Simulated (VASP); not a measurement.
# Ta2O5 (P1) in VASP: relaxation of cell and atoms with PBEsol

Aim: the relaxation of cell and atoms of Ta2O5 with PBEsol.

All numbers are computed with VASP 6.6.1; they aren't measurements. Logs are shortened: lines on timing, memory, paths and dates and some standing lists are left out, and cuts for length are marked.

**1. The cell of the first run**

The typed cell holds 7 atoms: a = 3.760 Å, b = 3.938 Å, c = 5.992 Å, α = 88.73°, β = 90.91°, γ = 89.98°.

**2. Relaxation of cell and atoms, PBEsol**

Contents of INCAR:

```
SYSTEM = Ta2O5
PREC = Accurate
ENCUT = 600
EDIFF = 1E-7
ISMEAR = 0
SIGMA = 0.03
LREAL = .FALSE.
LASPH = .TRUE.
NELM = 80
ALGO = Normal
ISIF = 3
LWAVE = .FALSE.
LCHARG = .FALSE.
GGA = PS
IBRION = 2
NSW = 100
EDIFFG = -0.01
KPAR = 2
```

Contents of KPOINTS:

```
regular mesh
0
G
  8 8 4
  0 0 0
```

Contents of POSCAR:

```
Ta2O5
1.0
    3.7602421796      0.0008705906     -0.0282890377
    0.0009154491      3.9373129037      0.0417757739
   -0.0495906716      0.0696443819      5.9909525951
Ta O
2 5
Direct
    0.5075893292     -0.0037269931      0.4994641223
   -0.0010393851      0.0045258733      0.0021041125
    0.5002358504      0.5043233783      0.5002969059
   -0.0049850735     -0.0047390036      0.6804951456
    0.0024845738      0.4923681583      0.0028532667
    0.4954485575     -0.0003643436     -0.0039847926
    0.0002661478      0.0076129303      0.3187712397
```

Potentials or basis: VASP PAW PBE potentials, release 64 (Ta_pv, O).

Started as:

```console
> cat potpaw_PBE.64/Ta_pv/POTCAR potpaw_PBE.64/O/POTCAR > POTCAR
> mpirun -np 2 vasp_std > vasp.out
```

OUTCAR:

```text
SYSTEM = Ta2O5
   PREC = Accurate
   ENCUT = 600
   EDIFF = 1E-7
   ISMEAR = 0
   LREAL = .FALSE.
   LASPH = .TRUE.
   NELM = 80
   ISIF = 3
   GGA = PS
   IBRION = 2
   NSW = 100
   EDIFFG = -0.01

 ion  position               nearest neighbor table
   1  0.508  0.996  0.499-   3 1.94   3 2.00   4 2.11   7 2.16   7 2.18   4 2.23   2 3.51   2 3.51
                             2 3.53   2 3.59
   2  0.999  0.005  0.002-   6 1.87   6 1.89   7 1.90   5 1.92   4 1.93   5 2.02   1 3.51   1 3.51
                             1 3.53   1 3.59
   3  0.500  0.504  0.500-   1 1.94   1 2.00
   4  0.995  0.995  0.680-   2 1.93   1 2.11   1 2.23
   5  0.002  0.492  0.003-   2 1.92   2 2.02
   6  0.495  1.000  0.996-   2 1.87   2 1.89
   7  0.000  0.008  0.319-   2 1.90   1 2.16   1 2.18

  LATTYP: Found a triclinic cell.
 ALAT       =     7.0960633814
 B/A-ratio  =     0.5548900027
 C/A-ratio  =     0.5299203923
 COS(alpha) =     0.0003841759
 COS(beta)  =     0.0135505668
 COS(gamma) =     0.5361203418

  Lattice vectors:

 A1 = (   0.0505061207,   3.8676685218,  -5.9491768212)
 A2 = (   0.0009154491,   3.9373129037,   0.0417757739)
 A3 = (   3.7602421796,   0.0008705906,  -0.0282890377)

Analysis of symmetry for initial positions (statically):
=====================================================================
 Subroutine PRICEL returns:
 Original cell was already a primitive cell.

 Routine SETGRP: Setting up the symmetry group for a
 triclinic supercell.

 Subroutine GETGRP returns: Found  1 space group operations
 (whereof  1 operations were pure point group operations)
 out of a pool of  2 trial point group operations.

The static configuration has the point symmetry C_1 .

Analysis of symmetry for dynamics (positions and initial velocities):
=====================================================================
 Subroutine PRICEL returns:
 Original cell was already a primitive cell.

 Routine SETGRP: Setting up the symmetry group for a
 triclinic supercell.

 Subroutine GETGRP returns: Found  1 space group operations
 (whereof  1 operations were pure point group operations)
 out of a pool of  2 trial point group operations.

The dynamic configuration has the point symmetry C_1 .

 Subroutine INISYM returns: Found  1 space group operations
 (whereof  1 operations are pure point group operations),
 and found     1 'primitive' translations

----------------------------------------------------------------------------------------

                                     Primitive cell

  volume of cell :      88.6811

  direct lattice vectors                    reciprocal lattice vectors
     3.760242180  0.000870591 -0.028289038     0.265956907 -0.000085205  0.002202474
     0.000915449  3.937312904  0.041775774    -0.000081030  0.254011679 -0.002953538
    -0.049590672  0.069644382  5.990952595     0.001256403 -0.001771662  0.166949358

  length of vectors
     3.760348691  3.937534629  5.991562615     0.265966040  0.254028862  0.166963486

  position of ions in fractional coordinates (direct lattice)
     0.507589329  0.996273007  0.499464122
     0.998960615  0.004525873  0.002104112
     0.500235850  0.504323378  0.500296906
     0.995014926  0.995260996  0.680495146
     0.002484574  0.492368158  0.002853267
     0.495448557  0.999635656  0.996015207
     0.000266148  0.007612930  0.318771240

  ion indices of the primitive-cell ions
   primitive index   ion index
                 1           1
                 2           2
                 3           3
                 4           4
                 5           5
                 6           6
                 7           7

----------------------------------------------------------------------------------------

 KPOINTS: regular mesh

Automatic generation of k-mesh.
 Grid dimensions read from file:
 generate k-points for:    8    8    4

 Generating k-lattice:

  Cartesian coordinates                     Fractional coordinates (reciprocal lattice)
     0.033244613 -0.000010651  0.000275309     0.125000000  0.000000000  0.000000000
    -0.000010129  0.031751460 -0.000369192     0.000000000  0.125000000 -0.000000000
     0.000314101 -0.000442916  0.041737340     0.000000000  0.000000000  0.250000000

  Length of vectors
     0.033245755  0.031753608  0.041740871

  Shift w.r.t. Gamma in fractional coordinates (k-lattice)
     0.000000000  0.000000000  0.000000000

 Subroutine IBZKPT returns following result:
 ===========================================

 Found    132 irreducible k-points:

 Following reciprocal coordinates:
            Coordinates               Weight
  0.000000  0.000000  0.000000      1.000000
  0.125000  0.000000 -0.000000      2.000000
  0.250000  0.000000 -0.000000      2.000000
  0.375000 -0.000000  0.000000      2.000000
  0.500000  0.000000 -0.000000      1.000000
  0.000000  0.125000  0.000000      2.000000
[... 16 lines left out ...]
  0.125000  0.375000  0.000000      2.000000
  0.250000  0.375000  0.000000      2.000000
 [... further k-points ...]
   k-points           NKPTS =    132   k-points in BZ     NKDIM =    132   number of bands    NBANDS=     31
   number of dos      NEDOS =    301   number of ions     NIONS =      7
   total plane-waves  NPLWV =  46080
   dimension x,y,z NGX =    30 NGY =   32 NGZ =   48
   dimension x,y,z NGXF=    60 NGYF=   64 NGZF=   96
   ions per type =               2   5
   NGX,Y,Z   is equivalent  to a cutoff of  13.26, 13.51, 13.32 a.u.
   NGXF,Y,Z  is equivalent  to a cutoff of  26.53, 27.02, 26.64 a.u.
 SYSTEM =  Ta2O5
   PREC   = accura    normal or accurate (medium, high low for compatibility)
   ISTART =      0    job   : 0-new  1-cont  2-samecut
   ICHARG =      2    charge: 1-file 2-atom 10-const
   ISPIN  =      1    spin polarized calculation?
   LNONCOLLINEAR =      F non collinear calculations
   LSORBIT =      F    spin-orbit coupling
   LASPH  =      T    aspherical Exc in radial PAW
   ENCUT  =  600.0 eV  44.10 Ry    6.64 a.u.   7.51  7.86 11.97*2*pi/ulx,y,z
   NELM   =     80;   NELMIN=  2; NELMDL= -5     # of ELM steps
   EDIFF  = 0.1E-06   stopping-criterion for ELM
   LREAL  =      F    real-space projection
   EDIFFG = -.1E-01   stopping-criterion for IOM
   NSW    =    100    number of steps for IOM
   IBRION =      2    ionic relax: 0-MD 1-quasi-New 2-CG
   NFREE  =      1    steps in history (QN), initial steepest desc. (CG)
   ISIF   =      3    stress and relaxation
   ISYM   =      2    0-nonsym 1-usesym 2-fastsym
   POTIM  = 0.5000    time-step for ionic-motion
   TEBEG  =    0.0;   TEEND  =   0.0 temperature during run
   PSTRESS=    0.0 pullay stress
   NELECT =      52.0000    total number of electrons
   NUPDOWN=      -1.0000    fix difference up-down
   EMIN   =  10.00;   EMAX   =-10.00  energy-range for DOS
   EFERMI =   0.00;   METHOD = LEGACY
   ISMEAR =     0;   SIGMA  =   0.03  broadening in eV -4-tet -1-fermi 0-gaus
   EFERMI_NEDOS =   21; number of points for ismear=-14 and -15
   IALGO  =     38    algorithm
   IMIX   =      4    mixing-type and parameters
     AMIX     =   0.40;   BMIX     =  1.00
     AMIX_MAG =   1.60;   BMIX_MAG =  1.00
  volume/ion in A,a.u.               =      12.67        85.49
  Fermi-wavevector in a.u.,A,eV,Ry     =   1.370247  2.589392 25.545995  1.877578
  Thomas-Fermi vector in A             =   2.496051
   LORBIT       =      0    0 simple, 1 ext, 2 COOP (PROOUT), +10 PAW based schemes
   GGA     = PS    functional components
   LHFCALC =     F    Hartree Fock is set to
   AEXX    =    0.0000 exact exchange contribution
   IVDW    =     0    specifies the selected vdW correction
   LEPSILON=     F    determine dielectric tensor
   LRPA    =     F    only Hartree local field effects (RPA)
 conjugate gradient relaxation of ions
 non-spin polarized calculation
 Gauss-broadening in eV      SIGMA  =   0.03
  energy-cutoff  :      600.00
  volume of cell :       88.68
 maximum number of plane-waves:      2990
   NGX = 15   NGY = 15   NGZ = 23

--------------------------------------- Ionic step        1  -------------------------------------------

 number of electron      52.0000004 magnetization

 Free energy of the ion-electron system (eV)
  ---------------------------------------------------
  ext. energy  EPLUGINS =         0.00000000
  ---------------------------------------------------
  free energy    TOTEN  =       -68.30481042 eV

  energy without entropy =      -68.30479637  energy(sigma->0) =      -68.30480340

------------------------ aborting loop because EDIFF is reached ----------------------------------------

  FORCE on cell =-STRESS in cart. coord.  units (eV):
  Direction    XX          YY          ZZ          XY          YZ          ZX
  --------------------------------------------------------------------------------------
  -------------------------------------------------------------------------------------
  Total       -2.9183394     -6.8937925     13.5615355     -0.0331861     -0.5498627      0.4013182
  in kB      -52.7248565   -124.5483048    245.0126340     -0.5995645     -9.9342229      7.2505088
  external PRESSURE =      22.5798242 kB  Pullay stress =       0.0000000 kB
[... 104 lines left out ...]
  FREE ENERGIE OF THE ION-ELECTRON SYSTEM (eV)
  ---------------------------------------------------
  free  energy   TOTEN  =       -68.7827170672 eV

  energy  without entropy=      -68.7827170672  energy(sigma->0) =      -68.78271707

[... ionic steps 4 to 90 ...]

--------------------------------------- Ionic step       91  -------------------------------------------

 number of electron      51.9999994 magnetization

------------------------ aborting loop because EDIFF is reached ----------------------------------------
[... 77 lines left out ...]
--------------------------------------- Ionic step       93  -------------------------------------------

 number of electron      51.9999994 magnetization

 Free energy of the ion-electron system (eV)
  ---------------------------------------------------
  ext. energy  EPLUGINS =         0.00000000
  ---------------------------------------------------
  free energy    TOTEN  =       -71.10470724 eV

  energy without entropy =      -71.10470724  energy(sigma->0) =      -71.10470724

 E-fermi :   1.0955     XC(G=0): -10.1533

 val. band max:        0.9456779867   @ k =   0.5000   0.5000   0.5000
 cond. band min:       3.1375734836   @ k =   0.0000   0.0000   0.5000
 fundamental gap:      2.1918954969
 Fermi energy:         1.0955033047

 k-point     1 :       0.0000    0.0000    0.0000
  band No.  band energies     occupation
      1     -33.6836      2.00000
      2     -33.5009      2.00000
      3     -33.4408      2.00000
      4     -33.4211      2.00000
      5     -33.2942      2.00000
      6     -33.2724      2.00000
[... 805 lines left out ...]
     30       6.3380      0.00000
     31       6.4516      0.00000

 [... further k-points ...]

------------------------ aborting loop because EDIFF is reached ----------------------------------------

  FORCE on cell =-STRESS in cart. coord.  units (eV):
  Direction    XX          YY          ZZ          XY          YZ          ZX
  --------------------------------------------------------------------------------------
  -------------------------------------------------------------------------------------
  Total       -0.0123597     -0.0205372     -0.0051701     -0.0003618     -0.0026702     -0.0077627
  in kB       -0.2053854     -0.3412737     -0.0859134     -0.0060115     -0.0443709     -0.1289951
  external PRESSURE =      -0.2108575 kB  Pullay stress =       0.0000000 kB
[... 22 lines left out ...]
  FREE ENERGIE OF THE ION-ELECTRON SYSTEM (eV)
  ---------------------------------------------------
  free  energy   TOTEN  =       -71.1047072408 eV

  energy  without entropy=      -71.1047072408  energy(sigma->0) =      -71.10470724

 reached required accuracy - stopping structural energy minimisation
```

Run time: 1.6 h. Hardware: 2 MPI ranks of Intel Xeon 6975P-C (Granite Rapids), shared host; peak memory 0.46 GiB.

What came out:

| Item | Value |
| --- | --- |
| Free energy | -71.1047 eV |
| Relaxed volume | 13.77 Å³/atom |
| Relaxed cell | a = 3.842 Å, b = 3.862 Å, c = 6.708 Å, α = 89.94°, β = 75.62°, γ = 89.98° |
| Space group after relaxing (to 0.1 Å) | P2/m (No. 10) |
| Energy gained by relaxing | 400.0 meV/atom |
| Ionic steps | 93 |
| Pressure after relaxing | 0.0 GPa |
| Largest force after relaxing | 0.009 eV/Å |
| Band gap on the k mesh | 2.19 eV (least direct gap 2.88 eV) |

Forces on the atoms (eV/Å):
```
Ta   0.006  0.000 -0.001
Ta   0.005 -0.002 -0.002
O    0.005  0.000  0.003
O   -0.002 -0.002  0.002
O   -0.004  0.000  0.002
O   -0.009  0.003  0.000
O   -0.001  0.001 -0.005
```

The path:
```tsv
step	energy change (eV)	largest force (eV/Å)	pressure (GPa)	volume (Å³)
1	0.0000	1.9424	2.26	88.68
4	-0.6310	1.1949	-1.29	92.27
7	-1.1537	2.1867	9.39	91.93
10	-1.1844	1.7801	11.07	92.05
13	-1.2476	1.2087	11.36	93.06
16	-1.4499	0.7549	0.13	96.94
19	-1.4834	0.4924	-0.46	97.35
22	-1.5065	0.8483	-0.03	97.34
25	-1.5346	0.8557	-1.01	97.43
28	-1.6008	0.8849	-0.21	96.26
31	-1.7243	2.4333	4.85	93.33
34	-1.8526	1.9040	2.15	94.00
37	-2.1501	1.1601	-0.68	94.14
40	-2.4168	1.3689	0.08	94.19
43	-2.6123	0.5665	0.24	94.68
46	-2.6759	0.5877	-0.05	95.07
49	-2.7236	0.3253	-0.46	95.56
52	-2.7464	0.3096	0.35	95.41
55	-2.7643	0.2545	-0.15	95.90
58	-2.7768	0.3148	0.03	96.03
61	-2.7862	0.2302	-0.03	96.15
64	-2.7926	0.1657	0.01	96.26
67	-2.7967	0.1130	0.11	96.29
70	-2.7984	0.1333	0.02	96.35
73	-2.7994	0.0521	-0.11	96.43
76	-2.7995	0.0417	0.01	96.38
79	-2.7997	0.0181	-0.02	96.40
82	-2.7997	0.0212	0.01	96.39
85	-2.7998	0.0117	0.00	96.40
88	-2.7998	0.0165	0.01	96.40
91	-2.7999	0.0101	0.01	96.40
93	-2.7999	0.0094	-0.02	96.42
```

Final structure:
```
CELL_PARAMETERS angstrom
3.81128 -0.00528 0.48714
0.00625 3.86176 0.00463
0.82904 -0.00205 6.65673
ATOMIC_POSITIONS crystal
Ta 0.63069 0.99833 0.57803
Ta 0.94052 0.00183 0.99362
O 0.60920 0.49945 0.58309
O 0.09071 0.00005 0.65662
O 0.96206 0.50053 0.98798
O 0.48073 0.99988 0.91487
O 0.78607 0.99993 0.28579
```

Caveat: the PAW data sets were made with another functional, which shifts forces and pressure a little; spin-orbit coupling is left out, which moves the levels of the heavy elements.
